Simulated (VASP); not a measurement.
# VCr3 (Fm-3m) in VASP: notebook, part 2 of 2

VASP 6.6.1. Earlier steps stand in the parts before.

**3. Relaxation of cell and atoms, PBEsol, collinear spin, ferromagnetic start**

The input, INCAR:

```
PREC = Accurate
ENCUT = 600
EDIFF = 1E-6
ISMEAR = -1
SIGMA = 0.1
LREAL = F
LASPH = T
NELM = 150
ALGO = Normal
ISIF = 3
LWAVE = F
LCHARG = F
ISPIN = 2
MAGMOM = 1.5 3 3 3
LORBIT = 11
LMAXMIX = 4
GGA = PS
IBRION = 2
NSW = 80
EDIFFG = -0.01
```

The input, KPOINTS:

```
Automatic mesh
0
Gamma
  7 7 7
```

The input, POSCAR:

```
VCr3
1.0
    0.0000000000      2.8626370000      2.8626370000
    2.8626370000      0.0000000000      2.8626370000
    2.8626370000      2.8626370000      0.0000000000
V Cr
1 3
Direct
    0.5000000000      0.5000000000      0.5000000000
    0.7500000000      0.7500000000      0.7500000000
    0.2500000000      0.2500000000      0.2500000000
    0.0000000000      0.0000000000      0.0000000000
```

Potentials or basis: VASP PAW PBE potentials, release 64 (V_sv, Cr_pv).

Run with:

```bash
$ cat potpaw_PBE.64/V_sv/POTCAR potpaw_PBE.64/Cr_pv/POTCAR > POTCAR
$ mpirun -np 1 vasp_std > vasp.out
```

OUTCAR:

```text
PREC = Accurate
   ENCUT = 600
   EDIFF = 1E-6
   ISMEAR = -1
   LREAL = F
   LASPH = T
   NELM = 150
   ISIF = 3
   ISPIN = 2
   LORBIT = 11
   GGA = PS
   IBRION = 2
   NSW = 80
   EDIFFG = -0.01

 ion  position               nearest neighbor table
   1  0.500  0.500  0.500-   3 2.48   3 2.48   3 2.48   2 2.48   3 2.48   2 2.48   2 2.48   2 2.48
                             4 2.86   4 2.86   4 2.86   4 2.86   4 2.86   4 2.86
   2  0.750  0.750  0.750-   1 2.48   1 2.48   1 2.48   1 2.48   4 2.48   4 2.48   4 2.48   4 2.48
                             3 2.86   3 2.86   3 2.86   3 2.86   3 2.86   3 2.86
   3  0.250  0.250  0.250-   4 2.48   4 2.48   4 2.48   1 2.48   4 2.48   1 2.48   1 2.48   1 2.48
                             2 2.86   2 2.86   2 2.86   2 2.86   2 2.86   2 2.86
   4  0.000  0.000  0.000-   2 2.48   2 2.48   2 2.48   2 2.48   3 2.48   3 2.48   3 2.48   3 2.48
                             1 2.86   1 2.86   1 2.86   1 2.86   1 2.86   1 2.86

  LATTYP: Found a face centered cubic cell.
 ALAT       =     5.7252740000

[... 291 lines left out ...]
  band No.  band energies     occupation
      1     -52.5556      1.00000
      2     -31.9474      1.00000
      3     -31.9474      1.00000
      4     -31.9474      1.00000
      5     -31.7303      1.00000
      6     -31.7303      1.00000
[... 729 lines left out ...]
     33      13.5996      0.00000
     34      14.1889      0.00000
 Fermi energy:        10.9741569361

 spin component 2

 k-point     1 :       0.0000    0.0000    0.0000
  band No.  band energies     occupation
      1     -52.5556      1.00000
      2     -31.9474      1.00000
      3     -31.9474      1.00000
      4     -31.9474      1.00000
      5     -31.7303      1.00000
      6     -31.7303      1.00000
[... 760 lines left out ...]
  FREE ENERGIE OF THE ION-ELECTRON SYSTEM (eV)
  ---------------------------------------------------
  free  energy   TOTEN  =       -40.6635515588 eV

  energy  without entropy=      -40.5810632011  energy(sigma->0) =      -40.62230738

 reached required accuracy - stopping structural energy minimisation

 total charge

# of ion       s       p       d       tot
------------------------------------------
    1        2.369   6.289   3.173  11.830
    2        0.440   6.404   4.275  11.119
    3        0.440   6.404   4.275  11.119
    4        0.443   6.425   4.221  11.088
--------------------------------------------------
tot          3.691  25.522  15.944  45.157

 magnetization (x)

# of ion       s       p       d       tot
------------------------------------------
    1       -0.000  -0.000  -0.000  -0.000
    2       -0.000   0.000   0.000   0.000
    3       -0.000   0.000   0.000   0.000
    4        0.000  -0.000  -0.000  -0.000
--------------------------------------------------
tot         -0.000  -0.000   0.000   0.000
```

OSZICAR:

```text
N       E                     dE             d eps       ncg     rms          rms(c)
DAV:   1     0.698803438320E+03    0.69880E+03   -0.29648E+04  2744   0.196E+03
DAV:   2    -0.582994821194E+01   -0.70463E+03   -0.68580E+03  2722   0.591E+02
[... 39 lines left out ...]
DAV:   7    -0.406635555919E+02    0.32061E-02   -0.16763E-02  3324   0.112E+00    0.146E-01
DAV:   8    -0.406635961652E+02   -0.40573E-04   -0.57166E-04  3076   0.221E-01    0.111E-01
DAV:   9    -0.406635496771E+02    0.46488E-04   -0.25893E-04  3304   0.118E-01    0.325E-02
DAV:  10    -0.406635535028E+02   -0.38257E-05   -0.21258E-05  3732   0.401E-02    0.952E-03
DAV:  11    -0.406635516724E+02    0.18304E-05   -0.29151E-06  2568   0.151E-02    0.427E-03
DAV:  12    -0.406635515588E+02    0.11365E-06   -0.23103E-07  1372   0.478E-03
   3 F= -.40663552E+02 E0= -.40622307E+02  d E =-.139257E-01  mag=     0.0000
```

CONTCAR:

```text
VCr3
   1.00000000000000
     0.0000000000000000    2.8443423612596219    2.8443423612596219
     2.8443423612596219    0.0000000000000000    2.8443423612596219
     2.8443423612596219    2.8443423612596219   -0.0000000000000000
  V               Cr
     1     3
Direct
     0.5000000000000000    0.5000000000000000    0.5000000000000000
     0.7500000000000000    0.7500000000000000    0.7500000000000000
     0.2500000000000000    0.2500000000000000    0.2500000000000000
     0.0000000000000000    0.0000000000000000    0.0000000000000000

  0.00000000E+00  0.00000000E+00  0.00000000E+00
  0.00000000E+00  0.00000000E+00  0.00000000E+00
  0.00000000E+00  0.00000000E+00  0.00000000E+00
  0.00000000E+00  0.00000000E+00  0.00000000E+00
```

Wall time 3.6 min (1 thread of Intel Xeon Platinum 8488C (Sapphire Rapids), shared host); peak memory 0.25 GiB.

Results:

```
Free energy                                           : -40.6636 eV
Relaxed volume                                        : 11.51 Å³/atom
Relaxed cell                                          : a = 4.023 Å, b = 4.023 Å, c = 4.023 Å, α = 60.00°, β = 60.00°, γ = 60.00°
Space group after relaxing (to 0.1 Å)                 : Fm-3m (No. 225)
Energy gained by relaxing                             : 3.5 meV/atom
Ionic steps                                           : 3
Pressure after relaxing                               : 0.0 GPa
Net moment                                            : 0.00 μB per cell
Valence electrons inside the program's atomic spheres : V 11.83; Cr 11.12, 11.09 (each value once)
```

Step by step:
```
step  energy change (eV)  largest force (eV/Å)  pressure (GPa)  volume (Å³)
   1              0.0000                0.0000           -4.84        46.92
   2              0.0262                0.0000            9.03        44.55
   3             -0.0139                0.0000           -0.02        46.02
```

Final structure:
```
V Cr
1.0
     0.00000    2.84434    2.84434
     2.84434    0.00000    2.84434
     2.84434    2.84434    0.00000
V Cr
1 3
Direct
  0.50000 0.50000 0.50000
  0.75000 0.75000 0.75000
  0.25000 0.25000 0.25000
  0.00000 0.00000 0.00000
```

Caveat: the PAW data sets were made with another functional, which shifts forces and pressure a little.
